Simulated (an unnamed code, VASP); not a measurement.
# GeS: VASP beside the unnamed code, part 3 of 3

Wanted: the spread between two codes on one cell, functional and k mesh. The cell is taken from a series of runs on this material, whose earlier steps may have relaxed, scaled, displaced or heated it; both programs get it as it stands.

VASP 6.6.1 and the unnamed code.

So far: The starting structure; VASP: relaxation of cell and atoms, PBEsol with D3(BJ), pair 1; the unnamed code: relaxation of cell and atoms, PBEsol with D3(BJ), pair 1; Side by side; VASP: relaxation of cell and atoms, PBEsol with D3(BJ), pair 2; the unnamed code: relaxation of cell and atoms, PBEsol with D3(BJ), pair 2.

### Step 8. The unnamed code: relaxation of cell and atoms, PBEsol with D3(BJ), pair 3

Level of this step: the unnamed code beside VASP: Kohn-Sham DFT, plane waves, PBEsol with D3(BJ) (unnamed code).

The relaxed volume is the usual yardstick between codes: in a stiff, nearly cubic crystal its relative difference is about their pressure difference at one cell divided by the bulk modulus.

The cell is taken from a series of runs on this material, whose earlier steps may have relaxed, scaled, displaced or heated it; both programs get it as it stands.

input.yaml reads:

```yaml
crystal:
  lattice:
    - [10.0990720971, 0.0, 0.0]
    - [0.0, 3.6445768713, 0.0]
    - [0.0, 0.0, 4.0185489818]
  atoms:
    - { symbol: S, position: [0.8543084572, 0.25, 0.4914760486] }
    - { symbol: S, position: [0.6456915428, 0.75, -0.0085239514] }
    - { symbol: S, position: [0.3543084572, 0.25, 1.0085239514] }
    - { symbol: S, position: [0.1456915428, 0.75, 0.5085239514] }
    - { symbol: Ge, position: [0.1165886323, 0.25, 0.1117734951] }
    - { symbol: Ge, position: [0.3834113677, 0.75, 0.6117734951] }
    - { symbol: Ge, position: [0.6165886323, 0.25, 0.3882265049] }
    - { symbol: Ge, position: [0.8834113677, 0.75, 0.8882265049] }
kpoints:
  mp_grid: { grid: [8, 16, 16] }
hamiltonian:
  xc: pbesol
  dispersion: d3bj
  pseudopotentials: { kind: paw, paw: { folder: soft_1 }, xc_functional: pbe }
scf:
  occupations: { method: fixed }
output:
  forces: true
  stress: true
  eigenvalues: true
relax:
  adjacent_minimum: "off"
  f_tol: 0.001
  max_steps: 60
  cell: { stress_tol: 0.01 }
```

Launch:

```bash
> dft run input.yaml --threads 4 --pin off --max-ram 16384MiB --backend cpu --events-out ev --progress --plain --runs-dir out
```

Numbers of over 12 decimals in the logs are rounded to 6 here.

Output:

```text
[...]
Crystal: 8 atoms, lattice volume = 147.910 Å³
Basis set: ecut = 420 eV, 2873 PW (Γ), exchange–correlation on 144×50×54 points (8 copies of the dense FFT grid, shifted against one another)
Bands: 48, of which v1, the nominal top of the filled ones, is band 40 counted from 1 (39 counted from 0)
Symmetry: 8 space group operations
[...]
k-points: 405 of 2048
[...]
atoms:
    - { symbol: S, position: [0.854305, 0.250000, 0.491351] }
    - { symbol: S, position: [0.645695, 0.750000, -0.00864936] }
    - { symbol: S, position: [0.354305, 0.250000, 1.008649] }
    - { symbol: S, position: [0.145695, 0.750000, 0.508649] }
    - { symbol: Ge, position: [0.116526, 0.250000, 0.111879] }
    - { symbol: Ge, position: [0.383474, 0.750000, 0.611879] }
    - { symbol: Ge, position: [0.616526, 0.250000, 0.388121] }
    - { symbol: Ge, position: [0.883474, 0.750000, 0.888121] }
[key lines of the parts left out:]
SCF converged after 8 iterations
Free energy (F): -20558.332991 eV
Fermi energy:    9.084086 eV
P = ⅓ Tr σ = 0.0018 GPa (0.018 kbar)
```

Wall time 82 s (4 threads of Intel Xeon 6975P-C (Granite Rapids), shared host); peak memory 2 GiB.

### Step 9. VASP: relaxation of cell and atoms, PBEsol with D3(BJ), pair 3

The same cell, functional and mesh now go to VASP, with its own data sets.

INCAR reads:

```
SYSTEM = GeS
PREC = Accurate
ENCUT = 500
EDIFF = 1E-07
NELM = 120
ISMEAR = 0
SIGMA = 0.01
LREAL = .FALSE.
ALGO = Normal
GGA = PS
IVDW = 12
NBANDS = 49
LORBIT = 11
LWAVE = .FALSE.
LCHARG = .FALSE.
ISIF = 3
IBRION = 2
NSW = 80
EDIFFG = -0.005
LASPH = .TRUE.
GGA_COMPAT = .FALSE.
NELMIN = 4
EFERMI = MIDGAP
KPAR = 2
```

POSCAR reads:

```
GeS
1.0
   10.0990720000      0.0000000000      0.0000000000
    0.0000000000      3.6445770000      0.0000000000
    0.0000000000      0.0000000000      4.0185490000
S Ge
4 4
Direct
    0.8543084949      0.2499999314      0.4914761522
    0.6456915051      0.7500000686      0.9914760278
    0.3543084949      0.2499999314      0.0085239722
    0.1456915051      0.7500000686      0.5085238478
    0.1165886331      0.2499999314      0.1117734287
    0.3834113669      0.7500000686      0.6117735531
    0.6165886331      0.2499999314      0.3882264469
    0.8834113669      0.7500000686      0.8882265713
```

KPOINTS reads:

```
Automatic mesh
0
Gamma
8 16 16
0 0 0
```

PAW data sets: S and Ge_d (PBE family, release 64).

Launch:

```bash
> mpirun -np 2 vasp_std
```

Output:

```text
[... set-up lines as in an earlier step ...]
 entering main loop
       N       E                     dE             d eps       ncg     rms          rms(c)
DAV:   1     0.931805375756E+03    0.93181E+03   -0.35186E+04 50159   0.372E+03
DAV:   2     0.151811020819E+03   -0.77999E+03   -0.74658E+03 39706   0.995E+02
DAV:   3    -0.241537790462E+02   -0.17596E+03   -0.16748E+03 44985   0.237E+02
DAV:   4    -0.396731507587E+02   -0.15519E+02   -0.15185E+02 48867   0.750E+01
[...]
DAV:  12    -0.396054277140E+02    0.59786E-06   -0.10061E-05 51591   0.160E-02    0.508E-03
DAV:  13    -0.396054278694E+02   -0.15543E-06   -0.15439E-06 50128   0.840E-03    0.165E-03
DAV:  14    -0.396054278410E+02    0.28396E-07   -0.16882E-07 33634   0.325E-03
   1 F= -.41958707E+02 E0= -.41958707E+02  d E =-.419587E+02
[...]
2 F= -.41958749E+02 E0= -.41958749E+02  d E =-.426078E-04
[...]
3 F= -.41958750E+02 E0= -.41958750E+02  d E =-.433110E-04
[...]
4 F= -.41958750E+02 E0= -.41958750E+02  d E =-.435122E-04
[...]
5 F= -.41958764E+02 E0= -.41958764E+02  d E =-.135256E-04
 trial-energy change:   -0.000014  1 .order   -0.000013   -0.000019   -0.000007
 step:   1.5706(harm=  1.5706)  dis= 0.00050  next Energy=   -41.958766 (dE=-0.156E-04)
 reached required accuracy - stopping structural energy minimisation
```

OUTCAR, selected parts (step 9):

```text
 Edisp (eV)   -2.35562

 Edisp (eV)   -2.35570

  Total       0.01243    -0.00263     0.00813     0.00000     0.00000     0.00000
  in kB       0.13479    -0.02856     0.08821     0.00000     0.00000     0.00000
  external pressure =        0.06 kB  Pullay stress =        0.00 kB

 POSITION                                       TOTAL-FORCE (eV/Angst)
 -----------------------------------------------------------------------------------
      8.62275      0.91068      1.97496         0.002761      0.000000      0.000529
      6.51700      2.73203      3.98440        -0.002761     -0.000000      0.000529
      3.57617      0.91068      0.03449         0.002761     -0.000000     -0.000529
      1.47041      2.73203      2.04394        -0.002761     -0.000000     -0.000529
      1.17658      0.91068      0.44869        -0.002605     -0.000000     -0.002497
      3.87000      2.73203      2.45814         0.002605     -0.000000     -0.002497
      6.22316      0.91068      1.56075        -0.002605      0.000000      0.002497
      8.91659      2.73203      3.57020         0.002605      0.000000      0.002497
 -----------------------------------------------------------------------------------
    total drift:                                0.000100      0.001016     -0.001046

  FREE ENERGIE OF THE ION-ELECTRON SYSTEM (eV)
  ---------------------------------------------------
  free  energy   TOTEN  =       -41.9587637266 eV

  energy  without entropy=      -41.9587637266  energy(sigma->0) =      -41.95876373

[... 1 part as in an earlier step ...]

[... 3 further parts left out ...]
[key lines of the parts left out:]
E-fermi :   6.5177
```

### Step 10. Comparison

The two programs side by side:

```
                                         quantity  unnamed   VASP  difference
                                      volume (Å³)  147.87  147.76     +0.07 %
edge a after relaxation, in the typed setting (Å)  10.096  10.093     +0.03 %
edge b after relaxation, in the typed setting (Å)   3.644   3.643     +0.05 %
edge c after relaxation, in the typed setting (Å)   4.019   4.019     +0.00 %
```

### Step 11. Results

```json
{
  "difference in volume (relaxation of cell and atoms, PBEsol with D3(BJ), pair 1)": "0.086 %",
  "difference in volume (relaxation of cell and atoms, PBEsol with D3(BJ), pair 2)": "0.080 %",
  "difference in volume (relaxation of cell and atoms, PBEsol with D3(BJ), pair 3)": "0.074 %"
}
```

In words: The difference in volume is 0.086 % (relaxation of cell and atoms, PBEsol with D3(BJ), pair 1), within the 1.2 % picked in this series as the mark of a large difference, as far as the stopping tolerances let one tell. How closely two codes agree says nothing of how well the functional describes the real material.

[Lines on the potential files, build, host, timing and source positions are cut from VASP's logs without a mark.]

[Logs are printed without paths, hosts, clocks, repeated set-up lines and the standing remarks that a program may print on its own settings, such as how far it seeks lower states.]

[Hosts, paths, dates, database ids (printed as entryN), source tags and the programs' standing remarks are cut or masked in the printed files.]

[VASP runs that did not converge can be left out without a line of their own.]
